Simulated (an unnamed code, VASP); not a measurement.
# Li48HO24 in two plane-wave programs, part 2 of 2

Wanted: the spread between two codes on one cell, functional and k mesh. The structure shown is the end of the VASP relaxation below.

VASP 6.6.1 and the unnamed code.

So far: Set-up; VASP: relaxation, PBEsol.

### 3. The unnamed code: single point, PBEsol

Level of this step: the unnamed code beside VASP: Kohn-Sham DFT, plane waves, PBEsol (unnamed code).

The unnamed code runs on its default PAW (the set named soft_2) files.

The same cell, functional, mesh and smearing now go to the unnamed code, which takes its cutoff from its data sets.

input.yaml reads:

```yaml
crystal:
  lattice:
    - [2.29851703, 4.59703406, 6.8955511]
    - [9.19406813, 0.0, 9.19406813]
    - [6.8955511, 6.8955511, 0.0]
  atoms:
    - { symbol: O, position: [0.00312312, 0.99898888, 0.99993189] }
    - { symbol: O, position: [0.98412831, 0.99656708, 0.34328174] }
    - { symbol: O, position: [0.00359722, 0.99866945, 0.66458081] }
    - { symbol: O, position: [0.98456071, 0.26118038, 0.99045456] }
    - { symbol: O, position: [0.98476717, 0.26095228, 0.34273892] }
    - { symbol: O, position: [0.00050187, 0.24921456, 0.66681022] }
    - { symbol: O, position: [0.00283144, 0.49715824, 0.00043932] }
    - { symbol: O, position: [0.00370063, 0.49839555, 0.33321077] }
    - { symbol: O, position: [0.99976375, 0.50134166, 0.66504526] }
    - { symbol: O, position: [0.00054219, 0.74969508, 0.99959076] }
    - { symbol: O, position: [0.00362847, 0.74771451, 0.3329418] }
    - { symbol: O, position: [0.00359481, 0.74775317, 0.66654735] }
    - { symbol: O, position: [0.5172541, 0.12754684, 0.98959144] }
    - { symbol: O, position: [0.49822948, 0.12505137, 0.33306647] }
    - { symbol: O, position: [0.49742733, 0.12561225, 0.66841382] }
    - { symbol: O, position: [0.49744618, 0.37633624, 0.0004736] }
    - { symbol: O, position: [0.50034878, 0.37443674, 0.33360459] }
    - { symbol: O, position: [0.49745903, 0.37646529, 0.66646883] }
    - { symbol: O, position: [0.49772627, 0.62532694, 0.99993299] }
    - { symbol: O, position: [0.49870426, 0.62661587, 0.33258233] }
    - { symbol: O, position: [0.5009714, 0.62290081, 0.6684242] }
    - { symbol: O, position: [0.51752768, 0.86224933, 0.98955525] }
    - { symbol: O, position: [0.51719275, 0.8625494, 0.34260231] }
    - { symbol: O, position: [0.50020897, 0.87517901, 0.66616203] }
    - { symbol: Li, position: [0.13099063, 0.03167117, 0.0873104] }
    - { symbol: Li, position: [0.13132841, 0.03250014, 0.40427429] }
    - { symbol: Li, position: [0.12583769, 0.03103828, 0.74954662] }
    - { symbol: Li, position: [0.13182536, 0.27057026, 0.08688405] }
    - { symbol: Li, position: [0.12503446, 0.28072551, 0.41609187] }
    - { symbol: Li, position: [0.12429684, 0.28108634, 0.75091347] }
    - { symbol: Li, position: [0.12512939, 0.53056917, 0.08351137] }
    - { symbol: Li, position: [0.1262375, 0.53085076, 0.41633038] }
    - { symbol: Li, position: [0.12549217, 0.53051598, 0.75042544] }
    - { symbol: Li, position: [0.12507, 0.78126496, 0.08351302] }
    - { symbol: Li, position: [0.12502407, 0.78111733, 0.4165746] }
    - { symbol: Li, position: [0.12535138, 0.78101477, 0.74980075] }
    - { symbol: Li, position: [0.62644084, 0.1560403, 0.08279131] }
    - { symbol: Li, position: [0.62486051, 0.15539543, 0.41726981] }
    - { symbol: Li, position: [0.62597586, 0.15593036, 0.74966037] }
    - { symbol: Li, position: [0.62377049, 0.40684762, 0.08261989] }
    - { symbol: Li, position: [0.62458963, 0.40671611, 0.41688833] }
    - { symbol: Li, position: [0.62513122, 0.40536753, 0.75048241] }
    - { symbol: Li, position: [0.62635358, 0.6551179, 0.082524] }
    - { symbol: Li, position: [0.62704424, 0.65505126, 0.4167846] }
    - { symbol: Li, position: [0.62506769, 0.65610673, 0.74992105] }
    - { symbol: Li, position: [0.61164224, 0.91096865, 0.08675098] }
    - { symbol: Li, position: [0.62621342, 0.9052818, 0.41668164] }
    - { symbol: Li, position: [0.62637404, 0.90536963, 0.74961901] }
    - { symbol: Li, position: [0.37256328, 0.09138297, 0.24551458] }
    - { symbol: Li, position: [0.37449193, 0.09371517, 0.58340496] }
    - { symbol: Li, position: [0.3716189, 0.0909451, 0.92731237] }
    - { symbol: Li, position: [0.37586836, 0.34293496, 0.24994077] }
    - { symbol: Li, position: [0.37550575, 0.34336601, 0.58341267] }
    - { symbol: Li, position: [0.3757304, 0.34297292, 0.91687894] }
    - { symbol: Li, position: [0.37588266, 0.59346215, 0.249634] }
    - { symbol: Li, position: [0.37535301, 0.59378921, 0.58290062] }
    - { symbol: Li, position: [0.37474446, 0.59331163, 0.91707597] }
    - { symbol: Li, position: [0.37164092, 0.85134745, 0.24613433] }
    - { symbol: Li, position: [0.37628928, 0.84342902, 0.58217306] }
    - { symbol: Li, position: [0.37631038, 0.84315639, 0.91647742] }
    - { symbol: Li, position: [0.89002546, 0.21254892, 0.2457524] }
    - { symbol: Li, position: [0.87541975, 0.21841196, 0.5826407] }
    - { symbol: Li, position: [0.87508792, 0.21861334, 0.91683129] }
    - { symbol: Li, position: [0.87545138, 0.46829107, 0.24984687] }
    - { symbol: Li, position: [0.8758867, 0.46792435, 0.58332622] }
    - { symbol: Li, position: [0.87494212, 0.46838599, 0.9167508] }
    - { symbol: Li, position: [0.87727527, 0.71731226, 0.25057508] }
    - { symbol: Li, position: [0.87578708, 0.71858752, 0.58277024] }
    - { symbol: Li, position: [0.87673386, 0.71723961, 0.91596159] }
    - { symbol: Li, position: [0.87508083, 0.9680674, 0.25025257] }
    - { symbol: Li, position: [0.87564199, 0.96837366, 0.5832176] }
    - { symbol: Li, position: [0.87641661, 0.96868674, 0.91594952] }
    - { symbol: H, position: [0.25171172, 0.06119767, 0.16620148] }
total_charge: -1
hamiltonian:
  xc: pbesol
  pseudopotentials: { kind: paw }
kpoints:
  mp_grid: { grid: [2, 2, 2] }
scf:
  occupations: { method: gaussian, width: 0.05 }
  n_extra_bands: 22
output:
  forces: true
  eigenvalues: true
```

Run with:

```
> dft run input.yaml --threads 16 --pin off --max-ram 36864MiB --backend cpu --events-out ev --progress --plain --runs-dir out
```

Numbers of over 12 decimals in the logs are rounded to 6 here.

Output:

```text
scf.n_extra_bands = 22 over 145 filled bands (N_el = 290.0): the run solves 167 bands
Engine: dft, aarch64-unknown-linux-gnu
Pseudopotentials: kind: paw
Pseudopotential: O, paw, valence charge 6, recommended cutoff 420 eV (normal), O.paw
Pseudopotential: Li, paw, valence charge 3, recommended cutoff 420 eV (normal), Li.paw
Pseudopotential: H, paw, valence charge 1, recommended cutoff 420 eV (normal), H.paw
Functional definition: PBEsol
  exchange = pbesol_x
  correlation = pbesol_c
Crystal: 73 atoms, lattice volume = 582.887 Å³
Basis set: ecut = 420 eV, 11471 PW (Γ), exchange–correlation on 120×180×144 points (8 copies of the dense FFT grid, shifted against one another)
Bands: 167, of which v1, the nominal top of the filled ones, is band 145 counted from 1 (144 counted from 0)
Symmetry: 1 space group operations
Space group: P1 (ITA 1), of the structure as read, at distance tolerance 8.4e-5 Å
k-points: 8
Non-local potential: O, projectors of the file, l = 0: 2, l = 1: 2, l = 2: 1
Non-local potential: Li, projectors of the file, l = 0: 3, l = 1: 2, l = 2: 1
Non-local potential: H, projectors of the file, l = 0: 2, l = 1: 1
PAW form: soft (Blöchl's): semilocal exchange-correlation on the pseudo side does not see the compensation charge
PAW frozen core: O, regenerated for the run's functional, and the local potential with it (the file was generated under x = pbe(κ = 0.804, μ = 0.219515), c = pbe(β = 0.066725))
PAW one-centre angular grid: O, 110 points (default); XC on 64 Gauss nodes
PAW one-centre angular grid: Li, 110 points (default); XC on 64 Gauss nodes
PAW one-centre angular grid: H, 110 points (default); XC on 64 Gauss nodes
Initial density: superposition of atomic densities (neutral atoms scaled as one to the charged cell's electrons: chi_scale 0, normalization atom), corrected by the library's trained network
Initial wavefunctions: pseudopotential atomic-orbital guess
Functional: x = pbesol(κ = 0.804, μ = 0.123457), c = pbesol(β = 0.046)
SCF iter   1: F=—  HF=-23286.385397 eV  |F-HF|=—  |Δ(HF+E_count)|=         —  Δρ=2.03e-2  dr2=2.04e0  ethr=1.77e-3  ⟨swp⟩=7.4  Hψ=6013  notcnv=0  defer=8
preconditioner: auto → Resta (q_TF=auto, 2.429 Å⁻¹)  ε∞=4.5  [insulator: Δε(μ)=3.474 eV  Ē_g=11.453 eV  σ=0.050 eV  W_gap=1.00  n_scr=146 (ndim 8)  ℏωp=21.4 eV  f_vac=0.000  D(μ)=0.00/eV (n_scr^D=0)  ε∞_Penn≈4.5]
SCF iter   2: F=—  HF=-23285.836354 eV  |F-HF|=—  |Δ(HF+E_count)|=   5.49e-1  Δρ=4.78e-3  dr2=7.89e-2  ethr=7.04e-4  ⟨swp⟩=2.0  Hψ=2178  notcnv=0  defer=122
SCF iter   3: F=—  HF=-23285.817038 eV  |F-HF|=—  |Δ(HF+E_count)|=   1.93e-2  Δρ=2.14e-3  dr2=2.88e-2  ethr=2.72e-5  ⟨swp⟩=2.0  Hψ=1797  notcnv=0  defer=122
SCF iter   4: F=—  HF=-23285.810947 eV  |F-HF|=—  |Δ(HF+E_count)|=   6.09e-3  Δρ=8.12e-4  dr2=4.32e-3  ethr=9.92e-6  ⟨swp⟩=2.0  Hψ=1798  notcnv=0  defer=122
SCF iter   5: F=—  HF=-23285.810005 eV  |F-HF|=—  |Δ(HF+E_count)|=   9.42e-4  Δρ=3.85e-4  dr2=8.56e-4  ethr=1.49e-6  ⟨swp⟩=2.0  Hψ=1846  notcnv=0  defer=122
SCF iter   6: F=—  HF=-23285.809808 eV  |F-HF|=—  |Δ(HF+E_count)|=   1.97e-4  Δρ=6.53e-5  dr2=2.69e-5  ethr=2.95e-7  ⟨swp⟩=2.0  Hψ=2136  notcnv=0  defer=122
SCF iter   7: F=—  HF=-23285.809943 eV  |F-HF|=—  |Δ(HF+E_count)|=   1.35e-4  Δρ=1.33e-5  dr2=1.22e-6  ethr=9.28e-9  ⟨swp⟩=2.0  Hψ=1865  notcnv=0  defer=122
SCF iter   8: F=—  HF=-23285.809943 eV  |F-HF|=—  |Δ(HF+E_count)|=   2.27e-7  Δρ=9.09e-6  dr2=3.83e-7  ethr=4.19e-10  ⟨swp⟩=2.0  Hψ=1984  notcnv=0  defer=122
SCF iter   9: F=-23285.809943 eV  HF=-23285.809943 eV  |F-HF|=8.00e-9  |Δ(HF+E_count)|=   8.22e-8  Δρ=2.11e-6  dr2=2.50e-8  ethr=3.45e-11  ⟨swp⟩=8.4  Hψ=5993  notcnv=0
SCF 1 converged in 9 iterations: F = -23285.809943 eV  dr2 = 2.50e-8
  greatest PAW one-centre occupation: 1.000 electrons in one spin orbital (limit 2), on the Li atom at site 59 (counted from 0), in its partial waves of l = 0
SCF converged after 9 iterations
Free energy (F): -23285.809943 eV
Harris-Foulkes:  -23285.809943 eV  (|F-HF|=8.00e-9)
Internal energy: -23285.809943 eV  (E = F + TS)
E sigma→0 (E₀):  -23285.809943 eV
Fermi energy:    6.286338 eV
--- Per-component energies (eV) ---
  E_band       = -4098.403661
  E_kinetic    = 5361.029968
  E_local      = -13480.172226  (includes V_loc(G=0)·N_el)
  E_nonlocal   = -419.426341
  E_hartree    = 4428.260531
  E_xc         = -2327.146371
  E_vxc        = -2996.943308  (∫ρ·V_xc dr)
  E_paw        = -4600.307343  (= ΣΔE_a)
  E_vpaw       = -1419.478263  (= ΣTr[D̂ρ^β])
  E_aug_tail   = 0.060578  (compensation charges beyond the density's cutoff)
  E_ewald      = -12248.955647
  E_core_change = 0.846910  (= ΣΔE_core)
  E_smearing   = -0.000000  (= −TS)
  E_closure    = 0.000000  (closes the sum)
  E_deformation_potential = -17.629720  (in the stress; not in F)
  Σ components = -23285.809943   (vs F -23285.809943, Δ=0.00e0)
--- Forces (eV/Å), atoms counted from 1 ---
  atom   1  O      0.00667959     0.01317087    -0.01205858
  atom   2  O     -0.01630339     0.01411618    -0.03414862
  atom   3  O     -0.01141410    -0.00077075    -0.00933806
  atom   4  O      0.00224726    -0.04065472    -0.00678592
  atom   5  O      0.04272935     0.00757282     0.00299868
  atom   6  O      0.00350895    -0.00513976     0.00037687
  atom   7  O      0.00387323    -0.00466697     0.01615813
  atom   8  O      0.00498943    -0.01000933     0.00683649
  atom   9  O     -0.00825779     0.00599780     0.00390520
  atom  10  O     -0.00723852     0.02284082     0.00068207
  atom  11  O     -0.01283499    -0.00851271     0.00992366
  atom  12  O     -0.00203459     0.00298224     0.00463580
  atom  13  O      0.00425381     0.00192283     0.02757553
  atom  14  O     -0.01019997    -0.00695459     0.00678826
  atom  15  O      0.00649065     0.00636858     0.00978557
  atom  16  O      0.00459491     0.00298777    -0.00572339
  atom  17  O      0.00847271    -0.01909787     0.00653345
  atom  18  O     -0.00178773    -0.00125444     0.00067556
  atom  19  O      0.01002625     0.00411959    -0.00893467
  atom  20  O     -0.00337188    -0.00000171    -0.01515562
  atom  21  O     -0.00543660    -0.01224748     0.00185807
  atom  22  O     -0.01950334    -0.00644437    -0.00240203
  atom  23  O     -0.00452899     0.04546801    -0.00065819
  atom  24  O     -0.01247635     0.00993955    -0.00001455
[...]
atom  66  Li     0.00023913    -0.00602719    -0.00896697
  atom  67  Li    -0.00141265    -0.00786841    -0.01300315
  atom  68  Li     0.00682635     0.00292324     0.00402887
  atom  69  Li     0.00153221     0.00274251    -0.00955641
  atom  70  Li     0.02047782     0.00160419    -0.00147806
  atom  71  Li    -0.00332616    -0.01148070    -0.01615762
  atom  72  Li     0.00149634    -0.00615910     0.00512383
  atom  73  H      0.00670610    -0.00537075     0.00549542
  max |Σ_I F_I| component: 2.21e-6 eV/Å
--- Band table (eV; the first three rows and the last of 8) ---
  k-point 0: bands = [... 141 lower, 2.9290, 2.9323, 2.9360, 4.6280, 8.1845, 8.8074, 8.8838, 9.0348, ... 18 higher]
  k-point 1: bands = [... 141 lower, 2.7987, 2.8224, 2.8243, 4.6118, 7.9451, 8.8553, 8.9348, 9.3149, ... 18 higher]
  k-point 2: bands = [... 141 lower, 2.7038, 2.8424, 2.9086, 4.6149, 8.5733, 8.6605, 8.7709, 8.8298, ... 18 higher]
  k-point 7: bands = [... 141 lower, 2.7229, 2.8088, 2.8529, 4.6432, 8.6428, 8.7278, 8.8434, 8.9578, ... 18 higher]
```

The job ended after 11 s (16 threads of Arm Neoverse N1, shared host; peak memory 4.3 GiB).

In the SCF lines HF is the Harris–Foulkes energy and dr2 the Hartree energy of the density residual, in eV; the loop may stop once dr2 is under the threshold and the program's other checks hold. Hψ counts applications of the Hamiltonian.

### 4. Comparison

Known differences besides the potentials themselves: the data sets hold 290 valence electrons in the unnamed code (default PAW (the set named soft_2) files) and 194 in VASP; the cutoff is 420 eV in the unnamed code and 400 eV in VASP (PREC = Normal, projectors in real space); the unnamed code makes its cores anew for this functional, VASP keeps those of its PBE data sets; VASP leaves aspherical gradient terms in its spheres out (LASPH is not set), the unnamed code keeps them. Total energies have different zeros and are not compared.

The two programs side by side:

| quantity | unnamed code | VASP | difference |
| --- | --- | --- | --- |
| gap on the k mesh (eV) | 3.286 | 3.290 | -0.004 |

At this near-relaxed geometry the largest component of a force difference is 42 meV/Å. A gap on the mesh is an upper bound, since the band edges may lie between its points.

### 5. What came out

| Quantity | Value |
| --- | --- |
| difference in gap on the k mesh (single point, PBEsol) | -0.0039 eV |
| r.m.s. force difference (single point, PBEsol) | 7.0 meV/Å |

The r.m.s. force difference is 7.0 meV/Å (single point, PBEsol), within the 12 meV/Å picked in this series as the mark of a large difference. Such differences can come from data sets, numerical settings and the points named under the comparisons, not from the functional's error against experiment.

[Lines on the potential files, build, host, timing and source positions are cut from VASP's logs without a mark.]

[Logs are printed without paths, hosts, clocks, repeated set-up lines and the standing remarks that a program may print on its own settings, such as how far it seeks lower states.]

[Hosts, paths, dates, database ids (printed as entryN), source tags and the programs' standing remarks are cut or masked in the printed files.]
